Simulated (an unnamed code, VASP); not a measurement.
## HfO2: VASP beside the unnamed code

Wanted: the spread between two codes on one cell, functional and k mesh. The cell is taken from a series of runs on this material, whose earlier steps may have relaxed, scaled, displaced or heated it; both programs get it as it stands.

Main program and level: unnamed code; plane waves, with VASP 6.6.1 beside it; PBEsol.

### 1. Starting point

The structure is monoclinic, space group P2_1/c (No. 14). The conventional cell has a = 5.097 Å, b = 5.178 Å, c = 5.272 Å, α = 90.00°, β = 99.62°, γ = 90.00°. Nearest to Hf lie 7 O at 2.04 to 2.23 Å. Nearest to O lie 4 Hf at 2.14 to 2.23 Å. Nearest to O lie 3 Hf at 2.04 to 2.13 Å. Farther neighbours and most contacts between anions are not listed.

Coordinates:

```cif
data_structure
_symmetry_space_group_name_H-M 'P 1'
_symmetry_Int_Tables_number 1
_cell_length_a 5.0965
_cell_length_b 5.1777
_cell_length_c 5.2716
_cell_angle_alpha 90.000
_cell_angle_beta 99.617
_cell_angle_gamma 90.000
_cell_volume 137.15
loop_
_atom_site_label
_atom_site_type_symbol
_atom_site_fract_x
_atom_site_fract_y
_atom_site_fract_z
_atom_site_occupancy
Hf1 Hf 0.27715 0.04297 0.20817 1
Hf2 Hf 0.72285 0.54297 0.29183 1
Hf3 Hf 0.72285 0.95703 0.79183 1
Hf4 Hf 0.27715 0.45703 0.70817 1
O5 O 0.44716 0.75818 0.47999 1
O6 O 0.55284 0.25818 0.02001 1
O7 O 0.55284 0.24182 0.52001 1
O8 O 0.44716 0.74182 0.97999 1
O9 O 0.07119 0.33727 0.34093 1
O10 O 0.92881 0.83727 0.15907 1
O11 O 0.92881 0.66273 0.65907 1
O12 O 0.07119 0.16273 0.84093 1
```

### 2. The unnamed code: zone-centre phonons, PBEsol

The unnamed code runs on its PAW soft_1 files.

Second derivatives magnify differences that forces hide, and they need a tight electronic threshold.

input.yaml

```yaml
crystal:
  lattice:
    - [5.0964957238, 0.0, -0.012573926]
    - [0.0, 5.1776624293, 0.0]
    - [-0.8678646722, 0.0, 5.1996663659]
  atoms:
    - { symbol: Hf, position: [0.2771488586, 0.0429703072, 0.2081735978] }
    - { symbol: Hf, position: [0.7228511414, 0.5429703072, 0.2918264022] }
    - { symbol: Hf, position: [0.7228511414, 0.9570296928, 0.7918264022] }
    - { symbol: Hf, position: [0.2771488586, 0.4570296928, 0.7081735978] }
    - { symbol: O, position: [0.4471557998, 0.7581815319, 0.4799919493] }
    - { symbol: O, position: [0.5528442002, 0.2581815319, 0.0200080507] }
    - { symbol: O, position: [0.5528442002, 0.2418184681, 0.5200080507] }
    - { symbol: O, position: [0.4471557998, 0.7418184681, 0.9799919493] }
    - { symbol: O, position: [0.0711882316, 0.3372717682, 0.3409294324] }
    - { symbol: O, position: [0.9288117684, 0.8372717682, 0.1590705676] }
    - { symbol: O, position: [0.9288117684, 0.6627282318, 0.6590705676] }
    - { symbol: O, position: [0.0711882316, 0.1627282318, 0.8409294324] }
kpoints:
  mp_grid: { grid: [4, 4, 4] }
hamiltonian:
  xc: pbesol
  pseudopotentials: { kind: paw, paw: { folder: soft_1 }, xc_functional: pbe }
scf:
  occupations: { method: fixed }
output:
  eigenvalues: true
phonons:
  method: dfpt
  qmesh: [2, 2, 2]
  temperatures: { t_max: 1000, t_step: 50 }
  qpath:
    path:
      - [[0.0, 0.0, 0.0], [0.0, 0.0, 0.5], [-0.43127973, 0.0, 0.57452626], [-0.5, 0.0, 0.5], [-0.5, 0.5, 0.5], [-0.56872027, 0.5, 0.42547374], [-0.5, 0.5, 0.0], [-0.5, 0.0, 0.0], [-0.56872027, 0.0, 0.42547374]]
      - [[-0.43127973, 0.5, 0.57452626], [0.0, 0.5, 0.5], [0.0, 0.5, 0.0]]
      - [[0.0, 0.0, 0.5], [0.0, 0.5, 0.5]]
    npoints: 10
  non_analytic_term:
    high_frequency_dielectric_tensor: [[5.0399, 0.0, 0.142], [0.0, 5.0652, 0.0], [0.142, 0.0, 4.7472]]
    born_effective_charges:
      - { species: Hf, tensor: [[5.3389, -0.3823, 0.2281], [-0.142, 5.3312, 0.1693], [0.2391, 0.3581, 4.7881]] }
      - { species: Hf, tensor: [[5.3389, 0.3823, 0.2281], [0.142, 5.3312, -0.1693], [0.2391, -0.3581, 4.7881]] }
      - { species: Hf, tensor: [[5.3389, -0.3823, 0.2281], [-0.142, 5.3312, 0.1693], [0.2391, 0.3581, 4.7881]] }
      - { species: Hf, tensor: [[5.3389, 0.3823, 0.2281], [0.142, 5.3312, -0.1693], [0.2391, -0.3581, 4.7881]] }
      - { species: O, tensor: [[-2.3807, 0.1217, -0.003], [0.1857, -2.7373, 0.355], [-0.0496, 0.4246, -2.5426]] }
      - { species: O, tensor: [[-2.3807, -0.1217, -0.003], [-0.1857, -2.7373, -0.355], [-0.0496, -0.4246, -2.5426]] }
      - { species: O, tensor: [[-2.3807, 0.1217, -0.003], [0.1857, -2.7373, 0.355], [-0.0496, 0.4246, -2.5426]] }
      - { species: O, tensor: [[-2.3807, -0.1217, -0.003], [-0.1857, -2.7373, -0.355], [-0.0496, -0.4246, -2.5426]] }
      - { species: O, tensor: [[-2.9582, 1.0731, -0.2251], [1.307, -2.5939, -0.6692], [-0.1895, -0.6669, -2.2454]] }
      - { species: O, tensor: [[-2.9582, -1.0731, -0.2251], [-1.307, -2.5939, 0.6692], [-0.1895, 0.6669, -2.2454]] }
      - { species: O, tensor: [[-2.9582, 1.0731, -0.2251], [1.307, -2.5939, -0.6692], [-0.1895, -0.6669, -2.2454]] }
      - { species: O, tensor: [[-2.9582, -1.0731, -0.2251], [-1.307, -2.5939, 0.6692], [-0.1895, 0.6669, -2.2454]] }
    source: "zone-centre run at this cell"
```

Launch:

```sh
> dft run input.yaml --threads 16 --pin off --max-ram 61440MiB --backend cuda --events-out ev --progress --plain --runs-dir out --max-vram 78GiB
```

Numbers of over 12 decimals in the logs are rounded to 6 here.

Log:

```text
Warning: phonons: the dynamical matrix that this run interpolates holds no multipole term above the dipole-dipole one, and a site of this crystal is no centre of inversion, so its interpolated transverse optical and acoustic branches and sound speeds can stay off near Gamma, and the density of states and the thermodynamics with them. What a run solves at a wave vector of phonons.qpoints, Gamma apart, where the deck admits one, is free of this, and under fd what a larger phonons.supercell samples
Engine: dft, aarch64-unknown-linux-gnu
Pseudopotentials: kind: paw
Pseudopotential: Hf, paw, valence charge 26, recommended cutoff 420 eV (normal), soft_1/Hf.paw
Pseudopotential: O, paw, valence charge 6, recommended cutoff 420 eV (normal), soft_1/O.paw
Functional definition: PBEsol
  exchange = pbesol_x
  correlation = pbesol_c
[...]
Crystal: 12 atoms, lattice volume = 137.152 Å³
Basis set: ecut = 420 eV, 2689 PW (Γ), exchange–correlation on 72×72×72 points (8 copies of the dense FFT grid, shifted against one another)
Bands: 92, of which v1, the nominal top of the filled ones, is band 76 counted from 1 (75 counted from 0)
Symmetry: 4 space group operations
k-points: 30 of 64
Non-local potential: Hf, projectors of the file, l = 0: 3, l = 1: 2, l = 2: 2, l = 3: 3
Non-local potential: O, projectors of the file, l = 0: 2, l = 1: 2, l = 2: 1
PAW form: soft (Blöchl's): semilocal exchange-correlation on the pseudo side does not see the compensation charge
PAW frozen core: Hf, regenerated for the run's functional, and the local potential with it (the file was generated under x = pbe(κ = 0.804, μ = 0.219515), c = pbe(β = 0.066725))
PAW frozen core: O, regenerated for the run's functional, and the local potential with it (the file was generated under x = pbe(κ = 0.804, μ = 0.219515), c = pbe(β = 0.066725))
PAW one-centre angular grid: Hf, 590 points (default); XC on 64 Gauss nodes
PAW one-centre angular grid: O, 110 points (default); XC on 64 Gauss nodes
Initial density: superposition of atomic densities (chi_scale 0.1, normalization cell, long waves kept (reshape's long-wave potential 0.02 eV rms))
Initial wavefunctions: pseudopotential atomic-orbital guess
[...]
Functional: x = pbesol(κ = 0.804, μ = 0.123457), c = pbesol(β = 0.046)
SCF iter   1: F=—  HF=-66907.277524 eV  |F-HF|=—  |Δ(HF+E_count)|=         —  Δρ=9.33e-2  dr2=9.75e0  ethr=3.10e-3  ⟨swp⟩=4.2  Hψ=7891  notcnv=0  defer=370
preconditioner: auto → Resta (q_TF=auto, 2.775 Å⁻¹)  ε∞=4.9  [insulator: Δε(μ)=2.963 eV  Ē_g=19.214 eV  n_scr=48 (ndim 8)  ℏωp=38.0 eV  f_vac=0.007  ε∞_Penn≈4.9]
SCF iter   2: F=—  HF=-66905.029920 eV  |F-HF|=—  |Δ(HF+E_count)|=    2.25e0  Δρ=4.16e-2  dr2=2.23e0  ethr=3.10e-3  ⟨swp⟩=2.0  Hψ=5520  notcnv=0  defer=375
SCF iter   3: F=—  HF=-66904.399861 eV  |F-HF|=—  |Δ(HF+E_count)|=   6.30e-1  Δρ=2.22e-2  dr2=6.78e-1  ethr=1.47e-3  ⟨swp⟩=2.0  Hψ=4170  notcnv=0  defer=415
SCF iter   4: F=—  HF=-66904.240927 eV  |F-HF|=—  |Δ(HF+E_count)|=   1.59e-1  Δρ=8.08e-3  dr2=6.31e-2  ethr=4.46e-4  ⟨swp⟩=2.5  Hψ=4831  notcnv=0  defer=416
SCF iter   5: F=—  HF=-66904.268162 eV  |F-HF|=—  |Δ(HF+E_count)|=   2.72e-2  Δρ=3.71e-3  dr2=2.15e-2  ethr=4.15e-5  ⟨swp⟩=2.0  Hψ=4806  notcnv=0  defer=420
SCF iter   6: F=—  HF=-66904.258814 eV  |F-HF|=—  |Δ(HF+E_count)|=   9.35e-3  Δρ=8.32e-4  dr2=9.68e-4  ethr=1.42e-5  ⟨swp⟩=2.0  Hψ=4800  notcnv=0  defer=420
[...]
SCF iter  13: F=—  HF=-66904.260322 eV  |F-HF|=—  |Δ(HF+E_count)|=  3.49e-10  Δρ=5.34e-7  dr2=2.66e-10  ethr=1.00e-12  ⟨swp⟩=2.0  Hψ=4457  notcnv=0  defer=300
SCF iter  14: F=—  HF=-66904.260322 eV  |F-HF|=—  |Δ(HF+E_count)|=  1.46e-11  Δρ=2.25e-7  dr2=4.83e-11  ethr=1.00e-12  ⟨swp⟩=2.2  Hψ=4089  notcnv=0  defer=300
SCF iter  15: F=-66904.260322 eV  HF=-66904.260322 eV  |F-HF|=0.00e0  |Δ(HF+E_count)|=  2.91e-11  Δρ=7.29e-8  dr2=6.00e-12  ethr=1.00e-12  ⟨swp⟩=14.3  Hψ=18891  notcnv=0
SCF 1 converged in 15 iterations: F = -66904.260322 eV  dr2 = 6.00e-12
  greatest PAW one-centre occupation: 0.999 electrons in one spin orbital (limit 2), on the Hf atom at site 3 (counted from 0), in its partial waves of l = 3
[...]
SCF converged after 15 iterations
[...]
--- Phonons (Γ-DFPT): 9 representative perturbations + reference (Σ response iterations 63) ---
  ASR residual: 1.714e-5 → 0.000e0 eV/Å²; symmetrization residual: 3.159e-11 eV/Å²
  ASR residual per site (eV/Å²): 7.45e-6 7.45e-6 7.45e-6 7.45e-6 1.71e-5 1.71e-5 1.71e-5 1.71e-5 4.93e-6 4.93e-6 4.93e-6 4.93e-6
  Γ frequencies (cm⁻¹): 0.00 0.00 0.00 116.05 126.92 129.52 130.10 143.69 162.92 178.98 226.51 238.21 246.12 249.48 249.81 309.63 324.19 325.29 331.09 342.86 376.18 385.13 390.86 400.45 482.24 489.73 500.57 501.65 537.77 556.91 591.29 616.89 641.11 651.52 718.41 755.40
--- Phonons (arbitrary-q DFPT): 8 irreducible q on the 2×2×2 mesh ---
  q = [0.0000, 0.0000, 0.0000] (star 1, of the zone-centre solve; hermiticity 2.86e-12, symmetrization 9.30e-13): -0.00 -0.00 -0.00 116.05 126.92 129.52 130.10 143.69 162.92 178.98 226.51 238.21 246.12 249.48 249.81 309.63 324.19 325.29 331.09 342.86 376.18 385.13 390.86 400.45 482.24 489.73 500.57 501.65 537.77 556.91 591.29 616.89 641.11 651.52 718.41 755.40
  q = [0.0000, 0.0000, -0.5000] (star 1, 9 solved perturbations in 324 linear systems a pass and spin channel, the states on 30 of 64 k-point pairs; hermiticity 4.66e-11, symmetrization 4.33e-13): 78.07 78.07 99.11 99.11 138.45 138.45 169.29 169.29 189.30 189.30 204.48 204.48 233.82 233.82 284.21 284.21 334.46 334.46 379.90 379.90 398.08 398.08 458.29 458.29 475.44 475.44 495.86 495.86 574.08 574.08 632.92 632.92 636.88 636.88 736.84 736.84
  q = [0.0000, -0.5000, 0.0000] (star 1, 9 solved perturbations in 324 linear systems a pass and spin channel, the states on 30 of 64 k-point pairs; hermiticity 1.50e-11, symmetrization 5.23e-13): 87.43 87.43 105.38 105.38 144.91 144.91 175.54 175.54 193.90 193.90 203.16 203.16 228.86 228.86 282.94 282.94 331.69 331.69 344.89 344.89 383.55 383.55 473.41 473.41 482.07 482.07 505.88 505.88 543.11 543.11 587.14 587.14 715.53 715.53 741.41 741.41
  q = [0.0000, -0.5000, -0.5000] (star 1, 9 solved perturbations in 324 linear systems a pass and spin channel, the states on 30 of 64 k-point pairs; hermiticity 9.46e-12, symmetrization 7.28e-13): 101.29 101.29 123.37 123.37 126.99 126.99 171.98 171.98 189.95 189.95 200.77 200.77 245.91 245.91 272.68 272.68 354.59 354.59 382.95 382.95 443.56 443.56 448.05 448.05 482.01 482.01 482.22 482.22 554.26 554.26 564.57 564.57 689.73 689.73 742.17 742.17
  q = [-0.5000, 0.0000, 0.0000] (star 1, 9 solved perturbations in 324 linear systems a pass and spin channel, the states on 30 of 64 k-point pairs; hermiticity 1.14e-11, symmetrization 1.25e-12): 80.41 102.68 104.56 106.78 125.60 134.41 135.56 159.42 192.91 194.75 195.59 205.67 229.47 245.30 247.40 305.13 306.87 336.09 337.38 353.22 376.47 416.35 416.86 455.03 465.25 492.15 522.07 537.81 563.46 563.84 579.61 594.26 642.76 660.27 769.51 785.54
  q = [-0.5000, 0.0000, -0.5000] (star 1, 9 solved perturbations in 324 linear systems a pass and spin channel, the states on 30 of 64 k-point pairs; hermiticity 5.14e-12, symmetrization 2.24e-13): 102.35 102.35 114.94 114.94 137.57 137.57 166.13 166.13 184.80 184.80 202.40 202.40 227.78 227.78 318.29 318.29 323.74 323.74 383.22 383.22 400.98 400.98 458.52 458.52 468.98 468.98 509.46 509.46 535.67 535.67 601.90 601.90 640.21 640.21 770.93 770.93
  q = [-0.5000, -0.5000, 0.0000] (star 1, 9 solved perturbations in 324 linear systems a pass and spin channel, the states on 30 of 64 k-point pairs; hermiticity 5.40e-12, symmetrization 7.84e-13): 88.08 88.08 108.72 108.72 123.76 123.76 172.60 172.60 200.55 200.55 208.08 208.08 244.13 244.13 284.16 284.16 337.85 337.85 361.64 361.64 407.83 407.83 440.63 440.63 487.44 487.44 516.11 516.11 547.89 547.89 557.24 557.24 714.33 714.33 725.29 725.29
  q = [-0.5000, -0.5000, -0.5000] (star 1, 9 solved perturbations in 324 linear systems a pass and spin channel, the states on 30 of 64 k-point pairs; hermiticity 6.23e-12, symmetrization 6.61e-13): 87.96 87.96 110.43 110.43 114.88 114.88 134.56 134.56 205.33 205.33 239.00 239.00 258.98 258.98 271.89 271.89 371.52 371.52 390.45 390.45 443.99 443.99 467.96 467.96 476.91 476.91 504.42 504.42 516.92 516.92 545.85 545.85 699.78 699.78 726.52 726.52
  sum rule: each row above includes the acoustic sum rule's correction from the zone centre's row sums; it moved no ω² by more than (0.56 cm⁻¹)²
  mesh force constants: q→R imaginary residual 0.00e0; ASR residual 1.714e-5 → 0.000e0 eV/Å²; symmetrization residual 1.421e-14 eV/Å²
  interpolated dispersion: 113 rows × 36 modes
  density of states and harmonic sums: on the 12×12×12 q-mesh, interpolated from the force constants of a 2×2×2 supercell (with the dipole–dipole term of supplied tensors)
  largest difference from the sums on the solved wave vectors: F 7.79e-2 eV, S 1.11e-4 and C_V 3.16e-5 eV/K
  zero-point energy: 0.808713 eV/cell   skipped modes (ω ≤ 0): 3   left out of the sums: 4.82e-5 of the cell's modes: C_V's classical limit lies that fraction below 3 k_B per atom; for a crystal, a wire or a layer, F and S can be off by more, and a phonons.interpolated_qmesh denser along its periods is the remedy for the sampling
```

Wall time 13 s (1 × NVIDIA GB200 (shared by up to 2 runs) with 16 threads of Arm Neoverse V2, shared host); peak memory 3.8 GiB.

[end of part 1 of 3]

[Lines on the potential files, build, host, timing and source positions are cut from VASP's logs without a mark.]

[Logs are printed without paths, hosts, clocks, repeated set-up lines and the standing remarks that a program may print on its own settings, such as how far it seeks lower states.]

[Hosts, paths, dates, database ids (printed as entryN), source tags and the programs' standing remarks are cut or masked in the printed files.]

[VASP runs that did not converge can be left out without a line of their own.]
